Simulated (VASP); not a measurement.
Wanted: the native input for a VASP 6.6.1 run.

* Task: single point
* Functional: PBE
* Potentials or basis: VASP PAW PBE potentials, release 64 (Sc_sv, Ge_d)
* Cutoff: 520 eV
* k mesh: 6 × 6 × 6
* Occupations: gaussian, width 0.1 eV
* Spin: no spin polarisation
* Dipole correction: no
* Further INCAR settings: ALGO = Fast; EDIFF = 1e-07; NBANDS = 33

The structure of ScGe lies in POSCAR:

```
ScGe
1.0
    2.0048450000     -5.0508370000      0.0000000000
    2.0048450000      5.0508370000      0.0000000000
    0.0000000000      0.0000000000      3.7749540000
Sc Ge
2 2
Direct
    0.8630090000      0.1369910000      0.7500000000
    0.1369910000      0.8630090000      0.2500000000
    0.5895070000      0.4104930000      0.7500000000
    0.4104930000      0.5895070000      0.2500000000
```

The cell comes from a database or a generator and needn't be the stable form of this composition.

These files were run (other wordings do the same):

INCAR

```
PREC     = Accurate       # precision mode
ENCUT    = 520            # plane-wave cutoff, eV
EDIFF    = 1E-7           # SCF threshold, eV
ISMEAR   = 0              # smearing method
SIGMA    = 0.1            # smearing width, eV
LREAL    = False          # projectors in reciprocal space
LASPH    = True           # aspherical terms in the spheres
NELM     = 100            # most SCF steps
ALGO     = Fast           # electronic algorithm
ISIF     = 2              # what is computed and relaxed
LWAVE    = False          # write WAVECAR
LCHARG   = True           # write CHGCAR
GGA      = PE             # functional
LELF     = True           # ELF
LVHAR    = True         
NBANDS   = 33             # bands
```

KPOINTS

```
regular mesh
0
Gamma
  6 6 6
```

Potentials or basis: VASP PAW PBE potentials, release 64 (Sc_sv, Ge_d).

Run with:

```bash
$ cat potpaw_PBE.64/Sc_sv/POTCAR potpaw_PBE.64/Ge_d/POTCAR > POTCAR
$ mpirun -np 1 vasp_std > vasp.out
```

Results of the run:

```yaml
Pressure: 1.1 GPa
Largest_force: 0.090 eV/Å
Band_gap_on_the_k_mesh: none (metal or under the smearing width)
```

Run time: 3.6 min on 1 thread of Intel(R) Xeon(R) Platinum 8175M CPU @ 2.50GHz (Skylake/Cascade Lake), on a shared host, peak memory 0.28 GiB.
